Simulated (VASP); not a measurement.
# VRe (Cmmm) in VASP: single point with PBEsol

Aim: the single point of VRe with PBEsol.

All numbers are computed with VASP 6.6.1; they aren't measurements. Logs are shortened: lines on timing, memory, paths and dates and some standing lists are left out, and cuts for length are marked.

## Step 1: The cell of the first run

It takes space group Cmmm (No. 65, orthorhombic). Conventional cell: a = 3.099 Å, b = 4.473 Å, c = 4.327 Å, α = 90.00°, β = 90.00°, γ = 90.00°. V (site symmetry mmm) has 8 Re at 2.66 to 3.11 Å and 6 V at 2.72 to 3.10 Å within 3.5 Å. Re (site symmetry mmm) has 8 V at 2.66 to 3.11 Å and 6 Re at 2.72 to 3.10 Å within 3.5 Å.

## Step 2: Single point, PBEsol, collinear spin, ferromagnetic start

The input, INCAR:

```
PREC     = Accurate       # precision mode
ENCUT    = 520            # plane-wave cutoff, eV
EDIFF    = 1E-6           # SCF threshold, eV
ISMEAR   = -1             # smearing method
SIGMA    = 0.1            # smearing width, eV
LREAL    = F              # projectors in reciprocal space
LASPH    = T              # aspherical terms in the spheres
NELM     = 150            # most SCF steps
ALGO     = Normal         # electronic algorithm
ISIF     = 2              # what is computed and relaxed
LWAVE    = F              # write WAVECAR
LCHARG   = F              # write CHGCAR
ISPIN    = 2              # spin polarisation
MAGMOM   = 1.5 0          # initial moments
LORBIT   = 11             # projections on sites
LMAXMIX  = 4              # l up to which the mixer works
GGA      = PS             # functional
NBANDS   = 21             # bands
```

The input, KPOINTS:

```
regular mesh
0
Gamma
  11 11 7
```

The input, POSCAR:

```
VRe
1.0
    1.5493993297     -2.2365439767      0.0000000000
    1.5493993297      2.2365439767      0.0000000000
    0.0000000000      0.0000000000      4.3270655863
V Re
1 1
Direct
    0.5000000000      0.5000000000      0.5000000000
    0.0000000000      0.0000000000      0.0000000000
```

Potentials or basis: VASP PAW PBE potentials, release 64 (V_sv, Re).

On the command line:

```sh
> cat potpaw_PBE.64/V_sv/POTCAR potpaw_PBE.64/Re/POTCAR > POTCAR
> mpirun -np 1 vasp_std > vasp.out
```

OUTCAR:

```text
PREC = Accurate
   ENCUT = 520
   EDIFF = 1E-6
   ISMEAR = -1
   LREAL = F
   LASPH = T
   NELM = 150
   ISIF = 2
   ISPIN = 2
   LORBIT = 11
   GGA = PS

 ion  position               nearest neighbor table
   1  0.500  0.500  0.500-   2 2.66   2 2.66   2 2.66   2 2.66   2 3.11   2 3.11   2 3.11   2 3.11

   2  0.000  0.000  0.000-   1 2.66   1 2.66   1 2.66   1 2.66   1 3.11   1 3.11   1 3.11   1 3.11

  LATTYP: Found a base centered orthorhombic cell.
 ALAT       =     3.0987986594
 B/A-ratio  =     1.4434909928
 C/A-ratio  =     1.3963687422

  Lattice vectors:

 A1 = (   1.5493993297,  -2.2365439767,   0.0000000000)
 A2 = (   1.5493993297,   2.2365439767,   0.0000000000)
 A3 = (   0.0000000000,   0.0000000000,   4.3270655863)

Analysis of symmetry for initial positions (statically):
=====================================================================
 Subroutine PRICEL returns:
 Original cell was already a primitive cell.

 Routine SETGRP: Setting up the symmetry group for a
 base centered orthorhombic supercell.

 Subroutine GETGRP returns: Found  8 space group operations
 (whereof  8 operations were pure point group operations)
 out of a pool of  8 trial point group operations.

The static configuration has the point symmetry D_2h.

Analysis of symmetry for dynamics (positions and initial velocities):
=====================================================================
 Subroutine PRICEL returns:
 Original cell was already a primitive cell.

 Routine SETGRP: Setting up the symmetry group for a
 base centered orthorhombic supercell.

 Subroutine GETGRP returns: Found  8 space group operations
 (whereof  8 operations were pure point group operations)
 out of a pool of  8 trial point group operations.

The dynamic configuration has the point symmetry D_2h.

Analysis of structural, dynamic, and magnetic symmetry:
=====================================================================
 Subroutine PRICEL returns:
 Original cell was already a primitive cell.

 Routine SETGRP: Setting up the symmetry group for a
 base centered orthorhombic supercell.

 Subroutine GETGRP returns: Found  8 space group operations
 (whereof  8 operations were pure point group operations)
 out of a pool of  8 trial point group operations.

The overall configuration has the point symmetry D_2h.

 Subroutine INISYM returns: Found  8 space group operations
 (whereof  8 operations are pure point group operations),
 and found     1 'primitive' translations

----------------------------------------------------------------------------------------

                                     Primitive cell

  volume of cell :      29.9892

  direct lattice vectors                    reciprocal lattice vectors
     1.549399330 -2.236543977  0.000000000     0.322705703 -0.223559208  0.000000000
     1.549399330  2.236543977  0.000000000     0.322705703  0.223559208  0.000000000
     0.000000000  0.000000000  4.327065586     0.000000000  0.000000000  0.231103500

  length of vectors
     2.720802684  2.720802684  4.327065586     0.392578260  0.392578260  0.231103500

  position of ions in fractional coordinates (direct lattice)
     0.500000000  0.500000000  0.500000000
     0.000000000  0.000000000  0.000000000

  ion indices of the primitive-cell ions
   primitive index   ion index
                 1           1
                 2           2

----------------------------------------------------------------------------------------

 KPOINTS: regular mesh

Automatic generation of k-mesh.
 Grid dimensions read from file:
 generate k-points for:   11   11    7

 Generating k-lattice:

  Cartesian coordinates                     Fractional coordinates (reciprocal lattice)
     0.029336882 -0.020323564  0.000000000     0.090909091  0.000000000  0.000000000
     0.029336882  0.020323564  0.000000000     0.000000000  0.090909091  0.000000000
     0.000000000  0.000000000  0.033014786     0.000000000  0.000000000  0.142857143

  Length of vectors
     0.035688933  0.035688933  0.033014786

  Shift w.r.t. Gamma in fractional coordinates (k-lattice)
     0.000000000  0.000000000  0.000000000

 Subroutine IBZKPT returns following result:
 ===========================================

 Found    144 irreducible k-points:

 Following reciprocal coordinates:
            Coordinates               Weight
  0.000000  0.000000  0.000000      1.000000
  0.090909 -0.000000  0.000000      4.000000
  0.181818 -0.000000  0.000000      4.000000
  0.272727  0.000000  0.000000      4.000000
  0.363636  0.000000  0.000000      4.000000
  0.454545 -0.000000  0.000000      4.000000
[... 16 lines left out ...]
 -0.272727  0.181818  0.000000      4.000000
 -0.181818  0.181818  0.000000      2.000000
 [... further k-points ...]
   k-points           NKPTS =    144   k-points in BZ     NKDIM =    144   number of bands    NBANDS=     21
   number of dos      NEDOS =    301   number of ions     NIONS =      2
   total plane-waves  NPLWV =  12800
   dimension x,y,z NGX =    20 NGY =   20 NGZ =   32
   dimension x,y,z NGXF=    40 NGYF=   40 NGZF=   64
   ions per type =               1   1
   NGX,Y,Z   is equivalent  to a cutoff of  12.22, 12.22, 12.29 a.u.
   NGXF,Y,Z  is equivalent  to a cutoff of  24.44, 24.44, 24.59 a.u.
 SYSTEM =  unknown system
   PREC   = accura    normal or accurate (medium, high low for compatibility)
   ISTART =      0    job   : 0-new  1-cont  2-samecut
   ICHARG =      2    charge: 1-file 2-atom 10-const
   ISPIN  =      2    spin polarized calculation?
   LNONCOLLINEAR =      F non collinear calculations
   LSORBIT =      F    spin-orbit coupling
   LASPH  =      T    aspherical Exc in radial PAW
   ENCUT  =  520.0 eV  38.22 Ry    6.18 a.u.   5.06  5.06  8.05*2*pi/ulx,y,z
   NELM   =    150;   NELMIN=  2; NELMDL= -5     # of ELM steps
   EDIFF  = 0.1E-05   stopping-criterion for ELM
   LREAL  =      F    real-space projection
   EDIFFG = 0.1E-04   stopping-criterion for IOM
   NSW    =      0    number of steps for IOM
   IBRION =     -1    ionic relax: 0-MD 1-quasi-New 2-CG
   NFREE  =      0    steps in history (QN), initial steepest desc. (CG)
   ISIF   =      2    stress and relaxation
   ISYM   =      2    0-nonsym 1-usesym 2-fastsym
   POTIM  = 0.5000    time-step for ionic-motion
   TEBEG  =    0.0;   TEEND  =   0.0 temperature during run
   PSTRESS=    0.0 pullay stress
   NELECT =      20.0000    total number of electrons
   NUPDOWN=      -1.0000    fix difference up-down
   EMIN   =  10.00;   EMAX   =-10.00  energy-range for DOS
   EFERMI =   0.00;   METHOD = LEGACY
   ISMEAR =    -1;   SIGMA  =   0.10  broadening in eV -4-tet -1-fermi 0-gaus
   EFERMI_NEDOS =   21; number of points for ismear=-14 and -15
   IALGO  =     38    algorithm
   IMIX   =      4    mixing-type and parameters
     AMIX     =   0.40;   BMIX     =  1.00
     AMIX_MAG =   1.60;   BMIX_MAG =  1.00
  volume/ion in A,a.u.               =      14.99       101.19
  Fermi-wavevector in a.u.,A,eV,Ry     =   1.430310  2.702893 27.834604  2.045786
  Thomas-Fermi vector in A             =   2.550169
   LORBIT       =     11    0 simple, 1 ext, 2 COOP (PROOUT), +10 PAW based schemes
   GGA     = PS    functional components
   LHFCALC =     F    Hartree Fock is set to
   AEXX    =    0.0000 exact exchange contribution
   IVDW    =     0    specifies the selected vdW correction
   LEPSILON=     F    determine dielectric tensor
   LRPA    =     F    only Hartree local field effects (RPA)
 spin polarized calculation
  energy-cutoff  :      520.00
  volume of cell :       29.99
 maximum number of plane-waves:       826
   NGX = 11   NGY = 11   NGZ = 17

 number of electron      19.9999987 magnetization       0.0003118

 number of electron      19.9999987 magnetization      -0.0000022

 Free energy of the ion-electron system (eV)
  ---------------------------------------------------
  ext. energy  EPLUGINS =         0.00000000
  ---------------------------------------------------
  free energy    TOTEN  =       -23.36472405 eV

  energy without entropy =      -23.31805416  energy(sigma->0) =      -23.34138910

 E-fermi :   8.3175     XC(G=0): -13.1283

 val. band max:        8.3126287431   @ k =   0.4545   0.4545   0.0000
 cond. band min:       8.3224252398   @ k =   0.1818  -0.0000   0.0000
 fundamental gap:      0.0097964967
 Fermi energy:         8.3175027048

 spin component 1

 k-point     1 :       0.0000    0.0000    0.0000
  band No.  band energies     occupation
      1     -55.8294      1.00000
      2     -29.8271      1.00000
      3     -29.5393      1.00000
      4     -29.4360      1.00000
      5      -0.4386      1.00000
      6       3.1570      1.00000
[... 13 lines left out ...]
     20      25.7134      0.00000
     21      25.9399      0.00000
[... 529 lines left out ...]
 k-point    24 :      -0.1818    0.1818    0.0000
  band No.  band energies     occupation
      1     -55.8010      1.00000
      2     -29.8027      1.00000
      3     -29.5970      1.00000
      4     -29.5858      1.00000
      5       0.9159      1.00000
      6       3.9480      1.00000
[... 13 lines left out ...]
     20      25.2933      0.00000
     21      25.6495      0.00000

 [... further k-points ...]

 spin component 2

 k-point     1 :       0.0000    0.0000    0.0000
  band No.  band energies     occupation
      1     -55.8292      1.00000
      2     -29.8269      1.00000
      3     -29.5392      1.00000
      4     -29.4358      1.00000
      5      -0.4386      1.00000
      6       3.1570      1.00000
[... 13 lines left out ...]
     20      25.7136      0.00000
     21      25.9403      0.00000
[... 529 lines left out ...]
 k-point    24 :      -0.1818    0.1818    0.0000
  band No.  band energies     occupation
      1     -55.8007      1.00000
      2     -29.8025      1.00000
      3     -29.5968      1.00000
      4     -29.5856      1.00000
      5       0.9159      1.00000
      6       3.9480      1.00000
[... 13 lines left out ...]
     20      25.2933      0.00000
     21      25.6496      0.00000

 [... further k-points ...]
[... 5 lines left out ...]
  --------------------------------------------------------------------------------------
  -------------------------------------------------------------------------------------
  Total       -4.1918719     -4.2878626     -4.1184403      0.0000000      0.0000000      0.0000000
  in kB     -223.9516693   -229.0799948   -220.0285715      0.0000000      0.0000000      0.0000000
  external PRESSURE =    -224.3534119 kB  Pullay stress =       0.0000000 kB

 VOLUME and BASIS-vectors are now :
 -----------------------------------------------------------------------------
  energy-cutoff  :      520.00
  volume of cell :       29.99
      direct lattice vectors                 reciprocal lattice vectors
     1.549399330 -2.236543977  0.000000000     0.322705703 -0.223559208  0.000000000
     1.549399330  2.236543977  0.000000000     0.322705703  0.223559208  0.000000000
     0.000000000  0.000000000  4.327065586     0.000000000  0.000000000  0.231103500

 POSITION                                       TOTAL-FORCE (eV/Angst)
 -----------------------------------------------------------------------------------
      1.54940      0.00000      2.16353        -0.000000     -0.000000      0.000000
      0.00000      0.00000      0.00000         0.000000      0.000000      0.000000
 -----------------------------------------------------------------------------------
    total drift:                                0.000000      0.000000      0.000000

  FREE ENERGIE OF THE ION-ELECTRON SYSTEM (eV)
  ---------------------------------------------------
  free  energy   TOTEN  =       -23.3647240527 eV

  energy  without entropy=      -23.3180541557  energy(sigma->0) =      -23.34138910

 total charge

# of ion       s       p       d       tot
------------------------------------------
    1        2.295   6.234   2.993  11.522
    2        0.617   0.608   4.724   5.949
--------------------------------------------------
tot          2.912   6.841   7.717  17.471

 magnetization (x)

# of ion       s       p       d       tot
------------------------------------------
    1       -0.000   0.000   0.000   0.000
    2       -0.000   0.000  -0.000  -0.000
--------------------------------------------------
tot         -0.000   0.000  -0.000  -0.000
```

It took 2.7 min on 1 thread of Intel Xeon Platinum 8259CL at 2.50GHz (Skylake/Cascade Lake), shared host; peak memory 0.25 GiB.

Results:

| Item | Value |
| --- | --- |
| Free energy | -23.3647 eV |
| Pressure | -22.4 GPa |
| Band gap on the k mesh | zero (filled and empty bands overlap) |
| Net moment | 0.00 μB per cell |
| Valence electrons inside the program's atomic spheres | V 11.52; Re 5.95 |

Stress tensor (GPa, compression positive):
```
-22.40   0.00   0.00
  0.00 -22.91   0.00
  0.00   0.00 -22.00
```

Levels at points of the mesh, in eV from the Fermi level:
Spin up:
```tsv
k point	band 6	band 7	band 8	band 9	band 10	band 11	band 12	band 13	band 14	band 15
(0.00, 0.00, 0.00)	-5.16	-3.40	-1.25	-1.07	-0.39	0.88	1.17	1.46	1.48	1.71
```
Spin down:
| k point | band 7 | band 8 | band 9 | band 10 | band 11 | band 12 | band 13 | band 14 |
| --- | --- | --- | --- | --- | --- | --- | --- | --- |
| (0.00, 0.00, 0.00) | -3.40 | -1.25 | -1.07 | -0.39 | 0.88 | 1.17 | 1.46 | 1.48 |

Caveat: the cell stands under tension; the moments typed at the start vanished in this run; the PAW data sets were made with another functional, which shifts forces and pressure a little; spin-orbit coupling is left out, which moves the levels of the heavy elements.
